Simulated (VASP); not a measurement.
# Ga16CuAs16 (a cell with a defect) in VASP: further runs, part 2 of 2

VASP 6.6.1.

**3. Single point, PBE**

Input file INCAR:

```
SYSTEM = Ga16CuAs16
  ALGO = Normal
  EDIFF = 1E-6
  ENCUT = 520
  GGA = PE
  GGA_COMPAT = .FALSE.
  ISIF = 2
  ISMEAR = -1
  LASPH = .TRUE.
  LCHARG = .TRUE.
  LELF = .TRUE.
  LREAL = Auto
  LVHAR = .TRUE.
  LWAVE = .FALSE.
  NBANDS = 172
  NELECT = 298.0
  NELM = 120
  PREC = Accurate
  SIGMA = 0.01
```

Input file KPOINTS:

```
Automatic mesh
0
Gamma
  1 1 1
  0.25 0.25 0.25
```

Input file POSCAR:

```
Ga16CuAs16
1.0
   -5.6649742000      5.6649742000     -5.6649742000
    5.6649742000      5.6649742000      5.6649742000
    5.6649742000     -5.6649742000     -5.6649742000
Ga As Cu
16 16 1
Direct
   -0.0014060964     -0.0010772335     -0.0000857903
   -0.0014248079      0.2497116403      0.7485768426
    0.0004571954      0.4997659124      0.5007563847
    0.0006375139      0.7506659960      0.2495628312
    0.2498086399     -0.0011090077      0.7488943198
    0.2485874516      0.2488197563      0.4996811812
    0.2398574913      0.4997178098      0.2496397954
    0.2488795095      0.7499815268     -0.0012040655
    0.4994161315      0.0008295713      0.5007667996
    0.4996345791      0.2403988001      0.2497458859
    0.4994772968      0.4997843591     -0.0098481472
    0.4995417278      0.7505615824      0.7504005932
    0.7503837352      0.0005894113      0.2495540933
    0.7496231845      0.2488611510     -0.0012429006
    0.7506674964      0.4997089837      0.7507614951
    0.7597888089      0.7599378829      0.5098922604
    0.0052657786      0.0054100864      0.7554054703
   -0.0005193316      0.2497046677      0.4995494066
   -0.0056023203      0.4998047476      0.2497942533
   -0.0002712281      0.7498484283     -0.0003508401
    0.2494081085     -0.0002345112      0.4997240764
    0.2493870140      0.2496164943      0.2497624791
    0.2491860422      0.4998144563     -0.0006119181
    0.2496183478      0.7497331585      0.7496065031
    0.4996447292     -0.0051874023      0.2498950481
    0.4996749147      0.2496497689     -0.0004510171
    0.4996538201      0.4997200164      0.7445636734
    0.4997186925      0.7501095945      0.4998495845
    0.7494391590     -0.0002912635     -0.0004292164
    0.7496095922      0.2496969006      0.7497173597
    0.7498772898      0.5000032480      0.5000977763
    0.7499759664      0.7500646693      0.2498677752
    0.5000863022      0.5007738605      0.2503294719
```

Potentials or basis: VASP PAW PBE potentials, release 64 (Ga_d, As, Cu).

Run with:

```sh
> cat potpaw_PBE.64/Ga_d/POTCAR potpaw_PBE.64/As/POTCAR potpaw_PBE.64/Cu/POTCAR > POTCAR
> mpirun -np 1 vasp_std > vasp.out
```

OUTCAR:

```text
SYSTEM = Ga16CuAs16
   EDIFF = 1E-6
   ENCUT = 520
   GGA = PE
   ISIF = 2
   ISMEAR = -1
   LASPH = .TRUE.
   LREAL = Auto
   NELECT = 298.0
   NELM = 120
   PREC = Accurate

 ion  position               nearest neighbor table
   1  0.999  0.999  1.000-  17 2.44  29 2.45  20 2.45  22 2.46
   2  0.999  0.250  0.749-  17 2.44  18 2.45  30 2.45  23 2.46
   3  0.000  0.500  0.501-  19 2.44  24 2.45  18 2.45  31 2.46
   4  0.001  0.751  0.250-  19 2.44  20 2.45  21 2.45  32 2.46
   5  0.250  0.999  0.749-  17 2.44  21 2.45  24 2.45  26 2.46
   6  0.249  0.249  0.500-  27 2.44  21 2.45  18 2.45  22 2.46
   7  0.240  0.500  0.250-  19 2.41  22 2.49  23 2.49  28 2.49  33 2.55
   8  0.249  0.750  0.999-  25 2.44  24 2.45  20 2.45  23 2.46
   9  0.499  0.001  0.501-  25 2.44  21 2.45  30 2.45  28 2.46
  10  0.500  0.240  0.250-  25 2.41  26 2.49  22 2.49  31 2.49  33 2.55
  11  0.499  0.500  0.990-  27 2.41  26 2.49  23 2.49  32 2.49  33 2.55
  12  0.500  0.751  0.750-  27 2.44  24 2.45  29 2.45  28 2.46
  13  0.750  0.001  0.250-  25 2.44  29 2.45  18 2.45  32 2.46
  14  0.750  0.249  0.999-  19 2.44  30 2.45  29 2.45  26 2.46
  15  0.751  0.500  0.751-  27 2.44  30 2.45  20 2.45  31 2.46
  16  0.760  0.760  0.510-  17 2.41  31 2.49  28 2.49  32 2.49  33 2.55
  17  0.005  0.005  0.755-  16 2.41   2 2.44   5 2.44   1 2.44
  18  0.999  0.250  0.500-   2 2.45   3 2.45   6 2.45  13 2.45
  19  0.994  0.500  0.250-   7 2.41   4 2.44  14 2.44   3 2.44
  20  1.000  0.750  1.000-   4 2.45  15 2.45   1 2.45   8 2.45
  21  0.249  1.000  0.500-   9 2.45   5 2.45   6 2.45   4 2.45
  22  0.249  0.250  0.250-   1 2.46   6 2.46  10 2.49   7 2.49  33 2.84
  23  0.249  0.500  0.999-   8 2.46   2 2.46  11 2.49   7 2.49  33 2.84
  24  0.250  0.750  0.750-   3 2.45   5 2.45   8 2.45  12 2.45
  25  0.500  0.995  0.250-  10 2.41   8 2.44  13 2.44   9 2.44
  26  0.500  0.250  1.000-   5 2.46  14 2.46  10 2.49  11 2.49  33 2.84
  27  0.500  0.500  0.745-  11 2.41  12 2.44   6 2.44  15 2.44
  28  0.500  0.750  0.500-  12 2.46   9 2.46  16 2.49   7 2.49  33 2.83
  29  0.749  1.000  1.000-   1 2.45  14 2.45  13 2.45  12 2.45
  30  0.750  0.250  0.750-  15 2.45  14 2.45   9 2.45   2 2.45
  31  0.750  0.500  0.500-   3 2.46  15 2.46  16 2.49  10 2.49  33 2.83
  32  0.750  0.750  0.250-  13 2.46   4 2.46  16 2.49  11 2.49  33 2.83
  33  0.500  0.501  0.250-  16 2.55  11 2.55   7 2.55  10 2.55  28 2.83  32 2.83  31 2.83  23 2.84
                            22 2.84  26 2.84

  LATTYP: Found a body centered cubic cell.
 ALAT       =    11.3299484000

  Lattice vectors:

 A1 = (  -5.6649742000,   5.6649742000,  -5.6649742000)
 A2 = (   5.6649742000,   5.6649742000,   5.6649742000)
 A3 = (   5.6649742000,  -5.6649742000,  -5.6649742000)

Analysis of symmetry for initial positions (statically):
=====================================================================
 Subroutine PRICEL returns:
 Original cell was already a primitive cell.

 Routine SETGRP: Setting up the symmetry group for a
 body centered cubic supercell.

 Subroutine GETGRP returns: Found  1 space group operations
 (whereof  1 operations were pure point group operations)
 out of a pool of 48 trial point group operations.

The static configuration has the point symmetry C_1 .

Analysis of symmetry for dynamics (positions and initial velocities):
=====================================================================
 Subroutine PRICEL returns:
 Original cell was already a primitive cell.

[... 126 lines left out ...]
  0.250000  0.250000  0.250000      2.000000
   k-points           NKPTS =      1   k-points in BZ     NKDIM =      1   number of bands    NBANDS=    172
   number of dos      NEDOS =    301   number of ions     NIONS =     33
   total plane-waves  NPLWV = 512000
   dimension x,y,z NGX =    80 NGY =   80 NGZ =   80
   dimension x,y,z NGXF=   160 NGYF=  160 NGZF=  160
   ions per type =              16  16   1
   NGX,Y,Z   is equivalent  to a cutoff of  13.55, 13.55, 13.55 a.u.
   NGXF,Y,Z  is equivalent  to a cutoff of  27.11, 27.11, 27.11 a.u.
 SYSTEM =  Ga16CuAs16
   PREC   = accura    normal or accurate (medium, high low for compatibility)
   ISTART =      0    job   : 0-new  1-cont  2-samecut
   ICHARG =      2    charge: 1-file 2-atom 10-const
   ISPIN  =      1    spin polarized calculation?
   LNONCOLLINEAR =      F non collinear calculations
   LSORBIT =      F    spin-orbit coupling
   LASPH  =      T    aspherical Exc in radial PAW
   ENCUT  =  520.0 eV  38.22 Ry    6.18 a.u.  18.24 18.24 18.24*2*pi/ulx,y,z
   NELM   =    120;   NELMIN=  2; NELMDL= -5     # of ELM steps
   EDIFF  = 0.1E-05   stopping-criterion for ELM
   LREAL  =      T    real-space projection
   EDIFFG = 0.1E-04   stopping-criterion for IOM
   NSW    =      0    number of steps for IOM
   IBRION =     -1    ionic relax: 0-MD 1-quasi-New 2-CG
   NFREE  =      0    steps in history (QN), initial steepest desc. (CG)
   ISIF   =      2    stress and relaxation
   ISYM   =      2    0-nonsym 1-usesym 2-fastsym
   POTIM  = 0.5000    time-step for ionic-motion
   TEBEG  =    0.0;   TEEND  =   0.0 temperature during run
   PSTRESS=    0.0 pullay stress
   NELECT =     298.0000    total number of electrons
   NUPDOWN=      -1.0000    fix difference up-down
   EMIN   =  10.00;   EMAX   =-10.00  energy-range for DOS
   EFERMI =   0.00;   METHOD = LEGACY
   ISMEAR =    -1;   SIGMA  =   0.01  broadening in eV -4-tet -1-fermi 0-gaus
   EFERMI_NEDOS =   21; number of points for ismear=-14 and -15
   IALGO  =     38    algorithm
   IMIX   =      4    mixing-type and parameters
     AMIX     =   0.40;   BMIX     =  1.00
     AMIX_MAG =   1.60;   BMIX_MAG =  1.00
  volume/ion in A,a.u.               =      22.04       148.71
  Fermi-wavevector in a.u.,A,eV,Ry     =   1.215987  2.297883 20.117911  1.478625
  Thomas-Fermi vector in A             =   2.351356
   LORBIT       =      0    0 simple, 1 ext, 2 COOP (PROOUT), +10 PAW based schemes
   GGA     = PE    functional components
   LHFCALC =     F    Hartree Fock is set to
   AEXX    =    0.0000 exact exchange contribution
   IVDW    =     0    specifies the selected vdW correction
   LEPSILON=     F    determine dielectric tensor
   LRPA    =     F    only Hartree local field effects (RPA)
 non-spin polarized calculation
  energy-cutoff  :      520.00
  volume of cell :      727.20
 maximum number of plane-waves:     19608
 NGX is ok and might be reduce to    72
   NGX = 37   NGY = 37   NGZ = 37

 number of electron     297.9999931 magnetization

 Free energy of the ion-electron system (eV)
  ---------------------------------------------------
  ext. energy  EPLUGINS =         0.00000000
  ---------------------------------------------------
  free energy    TOTEN  =      -135.91990825 eV

  energy without entropy =     -135.91990825  energy(sigma->0) =     -135.91990825

 E-fermi :   3.8801     XC(G=0):  -9.6385

 val. band max:        3.6033185202   @ k =   0.2500   0.2500   0.2500
 cond. band min:       5.0383661791   @ k =   0.2500   0.2500   0.2500
 fundamental gap:      1.4350476588
 Fermi energy:         3.8801320759

 k-point     1 :       0.2500    0.2500    0.2500
  band No.  band energies     occupation
      1     -10.9129      2.00000
      2     -10.9092      2.00000
      3     -10.9090      2.00000
      4     -10.9042      2.00000
      5     -10.9034      2.00000
      6     -10.9028      2.00000
[... 153 lines left out ...]
    160       6.2797      0.00000
    161       6.2800      0.00000
 [bands above 161 left out]

------------------------ aborting loop because EDIFF is reached ----------------------------------------

  FORCE on cell =-STRESS in cart. coord.  units (eV):
  Direction    XX          YY          ZZ          XY          YZ          ZX
  --------------------------------------------------------------------------------------
  -------------------------------------------------------------------------------------
  Total        9.5677064      9.5694516      9.5740125      0.0097575     -0.0182239     -0.0086647
  in kB       21.0797095     21.0835546     21.0936031      0.0214978     -0.0401511     -0.0190902
  external PRESSURE =      21.0856224 kB  Pullay stress =       0.0000000 kB

 VOLUME and BASIS-vectors are now :
 -----------------------------------------------------------------------------
  energy-cutoff  :      520.00
  volume of cell :      727.20
      direct lattice vectors                 reciprocal lattice vectors
    -5.664974200  5.664974200 -5.664974200     0.000000000  0.088261655 -0.088261655
     5.664974200  5.664974200  5.664974200     0.088261655  0.088261655  0.000000000
     5.664974200 -5.664974200 -5.664974200     0.088261655  0.000000000 -0.088261655

 POSITION                                       TOTAL-FORCE (eV/Angst)
 -----------------------------------------------------------------------------------
      5.66635      5.65139     -5.66263        -0.006795     -0.000566      0.002496
     -0.00162      2.83084     -8.48296         0.001898      0.000873      0.001813
      5.66534     -0.00302     -0.00820        -0.005596      0.004445      0.003619
      5.66266      2.84235      2.83513         0.001571     -0.003778      0.002366
      8.48600      2.83138      0.00107        -0.000995     -0.005442      0.005760
      2.83200     -0.01288     -2.82936         0.005661      0.001406     -0.003616
[... 25 lines left out ...]
      1.41600      7.08220     -1.41499        -0.001000     -0.002040      0.002942
      1.42200      4.25174     -1.41421         0.002730      0.000453     -0.000520
 -----------------------------------------------------------------------------------
    total drift:                                0.013090      0.035450     -0.050589

  FREE ENERGIE OF THE ION-ELECTRON SYSTEM (eV)
  ---------------------------------------------------
  free  energy   TOTEN  =      -135.9199082455 eV

  energy  without entropy=     -135.9199082454  energy(sigma->0) =     -135.91990825
```

Run time: 16 min. Hardware: 1 thread of Intel Xeon 8259CL, shared host; peak memory 1 GiB.

Results:

- Free energy: -135.9199 eV
- Largest force: 0.024 eV/Å

Forces in eV/Å, atoms in the order of the input:
```
Ga  -0.007 -0.001  0.002
Ga   0.002  0.001  0.002
Ga  -0.006  0.004  0.004
Ga   0.002 -0.004  0.002
Ga  -0.001 -0.005  0.006
Ga   0.006  0.001 -0.004
Ga   0.009 -0.009  0.012
Ga   0.005 -0.001  0.003
Ga  -0.007  0.005  0.004
Ga  -0.013 -0.013 -0.011
Ga  -0.013  0.014  0.014
Ga   0.002 -0.005 -0.004
Ga   0.005  0.000  0.003
Ga   0.001  0.000 -0.004
Ga   0.006 -0.003  0.006
Ga   0.006  0.009 -0.004
As   0.007  0.003 -0.007
As   0.000  0.002 -0.005
As   0.008 -0.013  0.010
As   0.002 -0.002 -0.002
As  -0.004  0.007 -0.005
As   0.001  0.004 -0.004
As  -0.002  0.004 -0.010
As   0.004  0.003 -0.006
As  -0.011 -0.010 -0.006
As   0.000  0.003 -0.003
As  -0.008  0.008  0.011
As  -0.001 -0.003 -0.003
As   0.003  0.000 -0.005
As   0.002  0.003  0.000
As  -0.001 -0.003 -0.001
As  -0.001 -0.002  0.003
Cu   0.003  0.000 -0.001
```

Caveat: the k points lie up to 0.78 Å⁻¹ apart; the cell carries a net charge on a neutralising background, which shifts energy and pressure; the cell is charged against a uniform background, so pressure and absolute levels hang on convention.
